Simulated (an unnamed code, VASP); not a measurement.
## Cross-check of MoCl6 between VASP and the unnamed code

One calculation is typed for both programs; each brings its own data sets. How far apart do they land? The cell is taken from a series of runs on this material, whose earlier steps may have relaxed, scaled, displaced or heated it; both programs get it as it stands.

Program: the unnamed code. Level of theory: plane waves, with VASP 6.6.1 beside it; HSE06. Results are calculated unless marked as measured.

### Step 1. The starting structure

It takes space group P-31m (No. 162, trigonal). Conventional cell: a = 6.173 Å, b = 6.173 Å, c = 8.666 Å, α = 90.00°, β = 90.00°, γ = 120.00°. Nearest to Mo lie 6 Cl at 2.29 Å. Nearest to Cl lie 1 Mo at 2.29 Å. Farther neighbours and most contacts between anions are not listed.

Coordinates:

```cif
data_structure
_symmetry_space_group_name_H-M 'P-31m'
_symmetry_Int_Tables_number 162
_cell_length_a 6.1735
_cell_length_b 6.1735
_cell_length_c 8.6659
_cell_angle_alpha 90.000
_cell_angle_beta 90.000
_cell_angle_gamma 120.000
_cell_volume 286.03
loop_
_atom_site_label
_atom_site_type_symbol
_atom_site_symmetry_multiplicity
_atom_site_Wyckoff_symbol
_atom_site_fract_x
_atom_site_fract_y
_atom_site_fract_z
_atom_site_occupancy
Mo1 Mo 1 b 0.00000 0.00000 0.50000 1
Cl1 Cl 6 k 0.30361 0.30361 0.34720 1
```

### Step 2. VASP: single point, HSE06

A single point takes one fixed geometry, so differences don't come from the geometry; what else differs is listed under the comparison.

Lines of VASP's logs that name or quote its potential files are left out.

The run reads the wave functions of an earlier VASP run, which isn't shown here.

Input file INCAR:

```
SYSTEM = MoCl6
PREC = Accurate
ENCUT = 400
EDIFF = 1E-06
NELM = 100
ISMEAR = 0
SIGMA = 0.01
LREAL = .FALSE.
ALGO = Normal
LHFCALC = .TRUE.
AEXX = 0.25
GGA = PE
HFSCREEN = 0.208
LASPH = .TRUE.
NBANDS = 35
PRECFOCK = Fast
LORBIT = 11
LWAVE = .FALSE.
LCHARG = .FALSE.
ISIF = 2
```

Input file POSCAR:

```
MoCl6
1.0
    6.1734763146      0.0000000000      0.0000000000
   -3.0867381573      5.3463873181      0.0000000000
    0.0000000000      0.0000000000      8.6659194200
Mo Cl
1 6
Direct
    0.0000000000      0.0000000000      0.5000000000
    0.3036071400      0.3036071400      0.3471952770
    0.0000000000      0.6963928600      0.3471952770
    0.6963928600      0.0000000000      0.3471952770
    0.0000000000      0.3036071400      0.6528047230
    0.3036071400      0.0000000000      0.6528047230
    0.6963928600      0.6963928600      0.6528047230
```

Input file KPOINTS:

```
Automatic mesh
0
Gamma
2 2 2
0 0 0
```

The projector-augmented-wave data sets are Mo_sv and Cl (PBE family, release 64).

Run with:

```sh
export OMP_NUM_THREADS=4
mpirun -np 1 vasp_std
```

Numbers of over 12 decimals in the logs are rounded to 6 here.

Log:

```text
[banner, memory and clock lines left out]
running    1 mpi-ranks, on    1 nodes
 distrk:  each k-point on    1 cores,    1 groups
 distr:  one band on    1 cores,    1 groups
 Offloading initialized ...    1 GPUs detected
 POSCAR found type information on POSCAR MoCl
 POSCAR found :  2 types and       7 ions
 LDA part: xc-table for (Slater+PW92), standard interpolation
 found WAVECAR, reading the header
 POSCAR, INCAR and KPOINTS ok, starting setup
 FFT: planning ... GRIDC
 FFT: planning ... GRID_SOFT
 FFT: planning ... GRID
 reading WAVECAR
 the WAVECAR file was read successfully
 initial charge from wavefunction
 entering main loop
       N       E                     dE             d eps       ncg     rms          rms(c)
DAV:   1    -0.337844563658E+02   -0.33784E+02   -0.81598E-01   280   0.605E+00    0.396E+00
DAV:   2    -0.335931831561E+02    0.19127E+00   -0.53440E-01   280   0.592E+00    0.187E+00
DAV:   3    -0.336071738568E+02   -0.13991E-01   -0.32370E-02   280   0.157E+00    0.607E-01
DAV:   4    -0.336098138396E+02   -0.26400E-02   -0.16725E-02   283   0.788E-01    0.366E-01
DAV:   5    -0.336080280753E+02    0.17858E-02   -0.52685E-03   280   0.605E-01    0.206E-01
DAV:   6    -0.336083876774E+02   -0.35960E-03   -0.36970E-04   295   0.132E-01    0.131E-01
DAV:   7    -0.336083528720E+02    0.34805E-04   -0.19866E-04   283   0.112E-01    0.468E-02
DAV:   8    -0.336083371232E+02    0.15749E-04   -0.39580E-05   280   0.546E-02    0.397E-02
DAV:   9    -0.336083405627E+02   -0.34395E-05   -0.55466E-06   327   0.144E-02    0.246E-02
DAV:  10    -0.336083392478E+02    0.13150E-05   -0.33197E-06   283   0.142E-02    0.981E-03
DAV:  11    -0.336083391708E+02    0.76946E-07   -0.40515E-07   152   0.534E-03
   1 F= -.33608339E+02 E0= -.33608339E+02  d E =-.204979E-51
```

OUTCAR, selected parts (step 2):

```text
ion  position               nearest neighbor table
   1  0.000  0.000  0.500-   2 2.29   3 2.29   5 2.29   7 2.29   6 2.29   4 2.29
   2  0.304  0.304  0.347-   1 2.29
   3  0.000  0.696  0.347-   1 2.29
   4  0.696  0.000  0.347-   1 2.29
   5  0.000  0.304  0.653-   1 2.29
   6  0.304  0.000  0.653-   1 2.29
   7  0.696  0.696  0.653-   1 2.29

  LATTYP: Found a hexagonal cell.
 ALAT       =     6.1734763146
 C/A-ratio  =     1.4037341327

 Subroutine GETGRP returns: Found 12 space group operations
 (whereof 12 operations were pure point group operations)

The static configuration has the point symmetry D_3d.

 Found      4 irreducible k-points:

   k-points           NKPTS =      4   k-points in BZ     NKDIM =      8   number of bands    NBANDS=     35

   dimension x,y,z NGX =    40 NGY =   40 NGZ =   60
   dimension x,y,z NGXF=    80 NGYF=   80 NGZF=  120

   ENCUT  =  400.0 eV  29.40 Ry    5.42 a.u.  10.07 10.07 14.13*2*pi/ulx,y,z

   NELECT =      56.0000    total number of electrons

 k-points in reciprocal lattice and weights: Automatic mesh
   0.00000000  0.00000000  0.00000000       0.125
   0.50000000  0.00000000  0.00000000       0.375
   0.00000000  0.00000000  0.50000000       0.125
   0.50000000  0.00000000  0.50000000       0.375

  exchange ACFDT corr.  =         0.00000000  see jH, gK, PRB 81, 115126

 average (electrostatic) potential at core
       1 -81.0185       2 -92.7665       3 -92.7665       4 -92.7665       5 -92.7665
       6 -92.7665       7 -92.7665

 E-fermi :  -3.4554

 k-point     1 :       0.0000    0.0000    0.0000
  band No.  band energies     occupation
    ...
     24      -4.2104      2.00000
     25      -3.7081      2.00000
     26      -3.7081      2.00000
     27      -3.6484      2.00000
     28      -3.6484      2.00000
     29      -1.3866      0.00000
     30      -1.1141      0.00000
     31      -1.1141      0.00000
     32       2.1247      0.00000
     33       2.1247      0.00000
    ...

 k-point     2 :       0.5000    0.0000    0.0000
  band No.  band energies     occupation
    ...
     24      -4.2025      2.00000
     25      -3.9190      2.00000
     26      -3.7991      2.00000
     27      -3.7303      2.00000
     28      -3.5617      2.00000
     29      -1.4288      0.00000
     30      -1.0496      0.00000
     31      -0.9981      0.00000
     32       2.0491      0.00000
     33       2.0662      0.00000
    ...

 k-point     3 :       0.0000    0.0000    0.5000
  band No.  band energies     occupation
    ...
     24      -4.2120      2.00000
     25      -3.7083      2.00000
     26      -3.7083      2.00000
     27      -3.6485      2.00000
     28      -3.6485      2.00000
     29      -1.3701      0.00000
     30      -1.1164      0.00000
     31      -1.1164      0.00000
     32       2.1348      0.00000
     33       2.1348      0.00000
    ...

  Total       -0.7627218     -0.7627218     -1.4468246      0.0000000      0.0000000      0.0000000
  in kB       -4.2724001     -4.2724001     -8.1044138      0.0000000      0.0000000      0.0000000
  external PRESSURE =      -5.5497380 kB  Pullay stress =       0.0000000 kB

  energy-cutoff  :      400.00
  volume of cell :      286.03
      direct lattice vectors                 reciprocal lattice vectors
     6.173476315  0.000000000  0.000000000     0.161983289  0.093521096 -0.000000000
    -3.086738157  5.346387318  0.000000000     0.000000000  0.187042191  0.000000000
     0.000000000  0.000000000  8.665919420     0.000000000 -0.000000000  0.115394565

 POSITION                                       TOTAL-FORCE (eV/Angst)
 -----------------------------------------------------------------------------------
      0.00000      0.00000      4.33296        -0.000000     -0.000000      0.000000
      0.93716      1.62320      3.00877        -0.176617     -0.305909      0.163969
     -2.14958      3.72319      3.00877        -0.176617      0.305909      0.163969
      4.29916      0.00000      3.00877         0.353233     -0.000000      0.163969
     -0.93716      1.62320      5.65715         0.176617     -0.305909     -0.163969
      1.87431      0.00000      5.65715        -0.353233     -0.000000     -0.163969
      2.14958      3.72319      5.65715         0.176617      0.305909     -0.163969
 -----------------------------------------------------------------------------------
    total drift:                               -0.000000      0.000000     -0.000000

  FREE ENERGIE OF THE ION-ELECTRON SYSTEM (eV)
  ---------------------------------------------------
  free  energy   TOTEN  =       -33.6083391708 eV

  energy  without entropy=      -33.6083391708  energy(sigma->0) =      -33.60833917

 total charge
# of ion       s       p       d       tot
------------------------------------------
    1        2.356   6.298   3.310  11.964
    2        1.607   3.496   0.000   5.103
    3        1.607   3.496   0.000   5.103
    4        1.607   3.496   0.000   5.103
    5        1.607   3.496   0.000   5.103
    6        1.607   3.496   0.000   5.103
    7        1.607   3.496   0.000   5.103
--------------------------------------------------
tot         11.997  27.275   3.310  42.583

[... 1 further part left out ...]
```

This run has no spin polarisation, so a moment on Mo, if there is one, isn't seen.

### Step 3. The unnamed code: single point, HSE06

Unnamed-code runs on PAW files that the input asks for by source.

The same cell, functional and mesh now go to the unnamed code, which takes its cutoff from its data sets.

Input file input.yaml:

```yaml
crystal:
  lattice:
    - [6.1734763146, 0.0, 0.0]
    - [-3.0867381573, 5.3463873181, 0.0]
    - [0.0, 0.0, 8.66591942]
  atoms:
    - { symbol: Mo, position: [0.0, 0.0, 0.5] }
    - { symbol: Cl, position: [0.30360714, 0.30360714, 0.347195277] }
    - { symbol: Cl, position: [1.0, 0.69639286, 0.347195277] }
    - { symbol: Cl, position: [0.69639286, 0.0, 0.347195277] }
    - { symbol: Cl, position: [1.0, 0.30360714, 0.652804723] }
    - { symbol: Cl, position: [0.30360714, 0.0, 0.652804723] }
    - { symbol: Cl, position: [0.69639286, 0.69639286, 0.652804723] }
kpoints:
  mp_grid: { grid: [2, 2, 2] }
hamiltonian:
  xc: hse06
  pseudopotentials: { kind: paw, source: dft }
scf:
  occupations: { method: fixed }
  n_extra_bands: 6
  lower_state_search: "off"
  convergence: { dr2_threshold: 1.0e-09 }
output:
  eigenvalues: true
```

Run with:

```sh
dft run input.yaml --threads 4 --pin off --max-ram 18432MiB --backend cpu --events-out ev --progress --plain --runs-dir out
```

Log:

```text
scf.n_extra_bands = 6 over 28 filled bands (N_el = 56.0): the run solves 34 bands
Engine: dft, aarch64-unknown-linux-gnu
Pseudopotentials: kind: paw
Pseudopotential: Mo, paw, valence charge 14, recommended cutoff 500 eV (normal), Mo.paw
Pseudopotential: Cl, paw, valence charge 7, recommended cutoff 660 eV (normal), Cl.paw
Functional definition: HSE06
  parameter a = 0.25
  parameter omega = 0.11/bohr
  exchange = pbe_x - a*pbe_x_sr(omega) + a*exact_x_sr(omega)
  correlation = pbe_c
davidson cushion auto → on  (no smearing: the cushion is to keep the highest requested band from converging to the state above it; pin scf.eigensolver.cushion to override)
Crystal: 7 atoms, lattice volume = 286.026 Å³
Basis set: ecut = 660 eV, 10987 PW (Γ)
Bands: 34, of which v1, the nominal top of the filled ones, is band 28 counted from 1 (27 counted from 0)
Symmetry: 12 space group operations
Space group: P-31m (ITA 162), of the structure as read, at distance tolerance 6.6e-5 Å
k-points: 4 of 8
Non-local potential: Mo, projectors of the file, l = 0: 3, l = 1: 3, l = 2: 2, l = 3: 2
Non-local potential: Cl, projectors of the file, l = 0: 2, l = 1: 2, l = 2: 2, l = 3: 1
PAW form: soft (Blöchl's): semilocal exchange-correlation on the pseudo side does not see the compensation charge
PAW frozen core: Mo, regenerated for the run's functional, and the local potential with it (the file was generated under x = pbe(κ = 0.804, μ = 0.219515), c = pbe(β = 0.066725))
PAW frozen core: Cl, regenerated for the run's functional, and the local potential with it (the file was generated under x = pbe(κ = 0.804, μ = 0.219515), c = pbe(β = 0.066725))
PAW one-centre angular grid: Mo, 590 points (default); XC on 64 Gauss nodes
PAW one-centre angular grid: Cl, 194 points (default); XC on 64 Gauss nodes
Initial density: superposition of atomic densities (neutral atoms: chi_scale 0, normalization atom)
Initial wavefunctions: pseudopotential atomic-orbital guess
Functional: x = pbe(κ = 0.804, μ = 0.219515), c = pbe(β = 0.066725), warm-up for x = pbe(κ = 0.804, μ = 0.219515) + 0.25 (exact − pbe) at short range (hse, ω = 0.207870 Å⁻¹), c = pbe(β = 0.066725); HSE06 as pw.x's `hse` composes it (authors' and Libxc's form: `xc: wpbeh`)
iter 1 solved again at ethr=5.20e-2 eV; its pass at ethr=1.00e-1 eV (dr2=2.91e1 eV) is discarded
SCF iter   1: F=—  HF=-11443.893684 eV  |F-HF|=—  |Δ(HF+E_count)|=         —  Δρ=6.76e-2  dr2=2.85e1  ethr=5.20e-2  ⟨swp⟩=2.0  Hψ=678  notcnv=0
preconditioner: auto → none  [insulator: Δε(μ)=4.006 eV  Ē_g=10.213 eV  n_scr=40 (ndim 8)  ℏωp=15.2 eV  f_vac=0.349]
SCF iter   2: F=—  HF=-11463.869381 eV  |F-HF|=—  |Δ(HF+E_count)|=    2.00e1  Δρ=1.73e-1  dr2=2.17e2  ethr=5.09e-2  ⟨swp⟩=3.8  Hψ=411  notcnv=0  recentre
SCF iter   3: F=—  HF=-11439.141889 eV  |F-HF|=—  |Δ(HF+E_count)|=    2.47e1  Δρ=3.47e-2  dr2=5.97e0  ethr=5.09e-2  ⟨swp⟩=3.5  Hψ=352  notcnv=0
iter 4 solved again at ethr=4.71e-4 eV; its pass at ethr=1.07e-2 eV (dr2=2.64e-1 eV) is discarded
SCF iter   4: F=—  HF=-11438.142481 eV  |F-HF|=—  |Δ(HF+E_count)|=   9.99e-1  Δρ=9.59e-3  dr2=2.38e-1  ethr=4.71e-4  ⟨swp⟩=4.5  Hψ=646  notcnv=0  defer=1
eigensolver tolerance schedule: the retry pair's looser diagonalisation over-reported the residual by 0.11 of it (diagonalisation noise at 0.12 of the residual, at the tolerance the schedule requests for it); recorded, not acted on — ethr = c·dr2/N_el stays at c = 1.0e-1
SCF iter   5: F=—  HF=-11438.358205 eV  |F-HF|=—  |Δ(HF+E_count)|=   2.16e-1  Δρ=1.74e-2  dr2=1.61e0  ethr=4.24e-4  ⟨swp⟩=4.2  Hψ=419  notcnv=0  defer=1  recentre
SCF iter   6: F=—  HF=-11438.122119 eV  |F-HF|=—  |Δ(HF+E_count)|=   2.36e-1  Δρ=2.88e-3  dr2=2.84e-2  ethr=4.24e-4  ⟨swp⟩=3.2  Hψ=375  notcnv=0  defer=1
SCF iter   7: F=—  HF=-11438.130940 eV  |F-HF|=—  |Δ(HF+E_count)|=   8.82e-3  Δρ=3.71e-3  dr2=6.39e-2  ethr=5.07e-5  ⟨swp⟩=3.2  Hψ=371  notcnv=0  defer=1  recentre
SCF iter   8: F=—  HF=-11438.121329 eV  |F-HF|=—  |Δ(HF+E_count)|=   9.61e-3  Δρ=1.55e-3  dr2=1.28e-2  ethr=5.07e-5  ⟨swp⟩=3.2  Hψ=335  notcnv=0  defer=1
[...]
SCF 1 stopped early in 10 iterations: F = -11438.119485 eV  dr2 = 1.14e-5
  greatest PAW one-centre occupation: 0.985 electrons in one spin orbital (limit 2), on the Mo atom at site 0 (counted from 0), in its partial waves of l = 0
Initial density: handed on by an earlier stage of this run
Initial wavefunctions: those handed on with the density
Functional: x = pbe(κ = 0.804, μ = 0.219515) + 0.25 (exact − pbe) at short range (hse, ω = 0.207870 Å⁻¹), c = pbe(β = 0.066725); HSE06 as pw.x's `hse` composes it (authors' and Libxc's form: `xc: wpbeh`)
Exchange kernel: α = 0.2500, screened, ω = 0.2079 Å⁻¹, Wigner–Seitz truncation, v(0) = 993.8839 eV·Å³, q-mesh 2×2×2, nearest image of the exchange supercell L = 12.35 Å, pair-density grid 36×36×48, without the augmentation charges, whose exchange is taken in its separable form by FFT convolution over the k-point mesh (sized by the pseudopotential files, 45×45×75 at the most), smooth part of the exact exchange by density-matrix convolution
Frozen-core exchange: fock
[...]
preconditioner: auto → none  [insulator: Δε(μ)=2.596 eV  Ē_g=9.937 eV  n_scr=40 (ndim 8)  ℏωp=15.2 eV  f_vac=0.365]
[...]
SCF iter   5: F=—  HF=-11443.317490 eV  |F-HF|=—  |Δ(HF+E_count)|=   1.53e-3  Δρ=5.20e-4  dr2=1.93e-3  ethr=2.04e-7  ⟨swp⟩=4.2  Hψ=412  notcnv=0  defer=1
SCF iter   6: F=—  HF=-11443.319465 eV  |F-HF|=—  |Δ(HF+E_count)|=   1.98e-3  Δρ=1.35e-3  dr2=1.57e-2  ethr=2.04e-7  ⟨swp⟩=5.2  Hψ=552  notcnv=0  recentre
SCF iter   7: F=-11443.317214 eV  HF=-11443.317219 eV  |F-HF|=4.21e-6  |Δ(HF+E_count)|=   2.25e-3  Δρ=9.43e-5  dr2=9.56e-6  ethr=2.04e-7  ⟨swp⟩=5.0  Hψ=533  notcnv=0
SCF 2 stopped early in 7 iterations: F = -11443.317214 eV  dr2 = 9.56e-6
  greatest PAW one-centre occupation: 0.984 electrons in one spin orbital (limit 2), on the Mo atom at site 0 (counted from 0), in its partial waves of l = 0
hybrid outer 1: dexx = +2.311e-2 eV, tail = 3.04e-5 eV
Exchange kernel: α = 0.2500, screened, ω = 0.2079 Å⁻¹, Wigner–Seitz truncation, v(0) = 993.8839 eV·Å³, q-mesh 2×2×2, nearest image of the exchange supercell L = 12.35 Å, pair-density grid 36×36×48, without the augmentation charges, whose exchange is taken in its separable form by FFT convolution over the k-point mesh (sized by the pseudopotential files, 45×45×75 at the most), smooth part of the exact exchange by density-matrix convolution
Frozen-core exchange: fock
SCF iter   1: F=—  HF=-11443.316932 eV  |F-HF|=—  |Δ(HF+E_count)|=         —  Δρ=2.18e-5  dr2=6.65e-7  ethr=2.71e-7  ⟨swp⟩=4.0  Hψ=313  notcnv=0
preconditioner: auto → none  [insulator: Δε(μ)=2.126 eV  Ē_g=9.627 eV  n_scr=40 (ndim 8)  ℏωp=15.2 eV  f_vac=0.368]
SCF iter   2: F=—  HF=-11443.316933 eV  |F-HF|=—  |Δ(HF+E_count)|=   1.11e-6  Δρ=1.60e-5  dr2=7.75e-7  ethr=1.04e-9  ⟨swp⟩=4.2  Hψ=544  notcnv=0  defer=1
SCF iter   3: F=—  HF=-11443.316933 eV  |F-HF|=—  |Δ(HF+E_count)|=   7.71e-8  Δρ=1.12e-5  dr2=7.96e-7  ethr=1.04e-9  ⟨swp⟩=3.5  Hψ=378  notcnv=0  defer=1
SCF iter   4: F=—  HF=-11443.316933 eV  |F-HF|=—  |Δ(HF+E_count)|=   1.82e-8  Δρ=1.07e-5  dr2=3.92e-7  ethr=1.04e-9  ⟨swp⟩=3.2  Hψ=373  notcnv=0  defer=1
iter 5 solved again at ethr=4.38e-11 eV; its pass at ethr=6.50e-10 eV (dr2=2.45e-8 eV) is discarded
SCF iter   5: F=—  HF=-11443.316933 eV  |F-HF|=—  |Δ(HF+E_count)|=   1.59e-7  Δρ=2.60e-6  dr2=2.56e-8  ethr=4.38e-11  ⟨swp⟩=2.2  Hψ=615  notcnv=0  defer=1
SCF iter   6: F=-11443.316933 eV  HF=-11443.316933 eV  |F-HF|=4.00e-10  |Δ(HF+E_count)|=   1.17e-8  Δρ=4.21e-7  dr2=5.48e-10  ethr=4.25e-11  ⟨swp⟩=3.2  Hψ=358  notcnv=0  defer=1
SCF 3 converged in 6 iterations: F = -11443.316933 eV  dr2 = 5.48e-10
hybrid outer 2: dexx = +5.301e-7 eV, tail = 2.41e-9 eV, Δε = 3.10e-3 eV (about 3.79e-5 eV left of the loop's levels)
hybrid SCF converged: 2 outer / 13 inner (+10 warm-up), last move |dexx| = 5.30e-7 eV, tail = 2.41e-9 eV
Stability not checked: this state was not tested for a lower state beside it, because the functional holds exact exchange (a hybrid, or Hartree-Fock), whose exchange loop this test does not read (fock_operator; see scf.lower_state_search)
Free energy (F): -11443.316933 eV
Frozen-core exchange: fock
Harris-Foulkes:  -11443.316933 eV  (|F-HF|=4.00e-10)
Internal energy: -11443.316933 eV  (E = F + TS)
E sigma→0 (E₀):  -11443.316933 eV
Fermi energy:    -2.437253 eV
--- Per-component energies (eV) ---
  E_band       = -744.589619
  E_kinetic    = 1496.902738
  E_local      = -6866.968734  (includes V_loc(G=0)·N_el)
  E_nonlocal   = 547.616242
  E_hartree    = 2608.723084
  E_xc         = -852.884935
  E_vxc        = -811.017085  (∫ρ·V_xc dr)
  E_exx        = -131.152719  (= α·E_x^exact, valence–valence)
  E_paw        = -6984.879185  (= ΣΔE_a)
  E_vpaw       = -66.264584  (= ΣTr[D̂ρ^β])
  E_aug_tail   = 0.000084  (compensation charges beyond the density's cutoff)
  E_ewald      = -1259.560723
  E_core_change = -1.112785  (= ΣΔE_core)
  E_smearing   = -0.000000  (= −TS)
  E_closure    = -0.000000  (closes the sum)
  Σ components = -11443.316933   (vs F -11443.316933, Δ=-1.82e-12)
--- Band table (eV) ---
  k-point 0: bands = [... 24 lower, -2.5839, -2.5839, -2.5309, -2.5309, -0.2690, 0.0040, 0.0040, 3.2310, ... 2 higher]
  k-point 1: bands = [... 24 lower, -2.5841, -2.5841, -2.5310, -2.5310, -0.2525, 0.0017, 0.0017, 3.2410, ... 2 higher]
  k-point 2: bands = [... 24 lower, -2.8010, -2.6750, -2.6063, -2.4373, -0.3111, 0.0694, 0.1208, 3.1554, ... 2 higher]
  k-point 3: bands = [... 24 lower, -2.8049, -2.6750, -2.6086, -2.4386, -0.3113, 0.0831, 0.1110, 3.1319, ... 2 higher]
```

Wall time 42 s (4 threads of Arm Neoverse V1, shared host); peak memory 5.3 GiB.

The column dr2 measures how far the density is from self-consistency, as an energy; F and HF (Harris–Foulkes) agree once it is small.

### Step 4. Comparison

Known differences besides the potentials themselves: exact exchange at q = 0 is treated differently, which shows on coarse meshes; VASP keeps PBE cores, the unnamed code makes them for the functional; fixed occupations in the unnamed code, narrow Gaussian smearing in VASP; the cutoff is 660 eV in the unnamed code and 400 eV in VASP; VASP takes a coarser grid for exact exchange (PRECFOCK = Fast). Total energies have different zeros and are not compared.

Compared:

```csv
quantity,unnamed code,VASP,difference
gap on the k mesh (eV),2.126,2.133,-0.007
```

A gap on the mesh is an upper bound, since the band edges may lie between its points.

### Step 5. Outcome

```
difference in gap on the k mesh (single point, HSE06) : -0.0068 eV
```

The difference in gap on the k mesh is -0.0068 eV (single point, HSE06), within the 0.08 eV picked in this series as the mark of a large difference. How closely two codes agree says nothing of how well the functional describes the real material.

[Lines on the potential files, build, host, timing and source positions are cut from VASP's logs without a mark.]

[Logs are printed without paths, hosts, clocks, repeated set-up lines and the standing remarks that a program may print on its own settings, such as how far it seeks lower states.]

[Hosts, paths, dates, database ids (printed as entryN), source tags and the programs' standing remarks are cut or masked in the printed files.]

[VASP runs that did not converge can be left out without a line of their own.]
